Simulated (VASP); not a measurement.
Write the native input for VASP 6.6.1 that does the following.

* Task: single point
* Functional: PBE
* Potentials or basis: VASP PAW PBE potentials, release 64 (La, Ir, Si)
* Cutoff: 520 eV
* k mesh: 2 × 2 × 2
* Occupations: gaussian, width 0.1 eV
* Spin: no spin polarisation
* Dipole correction: no
* Further INCAR settings: ALGO = Fast; EDIFF = 1e-06; NBANDS = 57

The structure of La4Si3Ir4 (a cell with a defect) lies in POSCAR:

```
La4Si3Ir4
1.0
    6.4223620000      0.0000000000      0.0000000000
    0.0000000000      6.4223620000      0.0000000000
    0.0000000000      0.0000000000      6.4223620000
La Ir Si
4 4 3
Direct
    0.1646156040      0.1157166164      0.1298148563
    0.3531065362      0.8557312715      0.6310232902
    0.6408701347      0.3329595871      0.8503049190
    0.8257267342      0.5867509493      0.3547436286
    0.3705913806      0.4291285667      0.4416691242
    0.0211713385      0.6439540468      0.9494265505
    0.9794007252      0.1478068349      0.5381833039
    0.5981782092      0.8747238166      0.0207898589
    0.8439922882     -0.1128304509      0.7454992416
    0.3360733948      0.6472856871      0.1491209932
    0.1563214593      0.3935793404      0.7299555833
```

These files were run (other wordings do the same):

INCAR

```
  ALGO = Fast
  EDIFF = 1E-6
  ENCUT = 520
  GGA = PE
  ISIF = 2
  ISMEAR = 0
  LASPH = T
  LCHARG = F
  LREAL = F
  LWAVE = F
  NBANDS = 57
  NELM = 100
  PREC = Accurate
  SIGMA = 0.1
```

KPOINTS

```
k-points
0
Gamma
  2 2 2
```

Potentials or basis: VASP PAW PBE potentials, release 64 (La, Ir, Si).

The run is started by

```sh
$ cat potpaw_PBE.64/La/POTCAR potpaw_PBE.64/Ir/POTCAR potpaw_PBE.64/Si/POTCAR > POTCAR
$ mpirun -np 1 vasp_std > vasp.out
```

Results of the run:

```yaml
Pressure: -1.2 GPa
Largest_force: 0.394 eV/Å
Band_gap_on_the_k_mesh: none (metal or under the smearing width)
```

Caveat: the k mesh is coarse (spacing up to 0.49 Å⁻¹), so the values aren't converged.

Run time: 10 min on 1 thread of AMD EPYC 9R14 (Zen 4), on a shared host, peak memory 0.38 GiB.
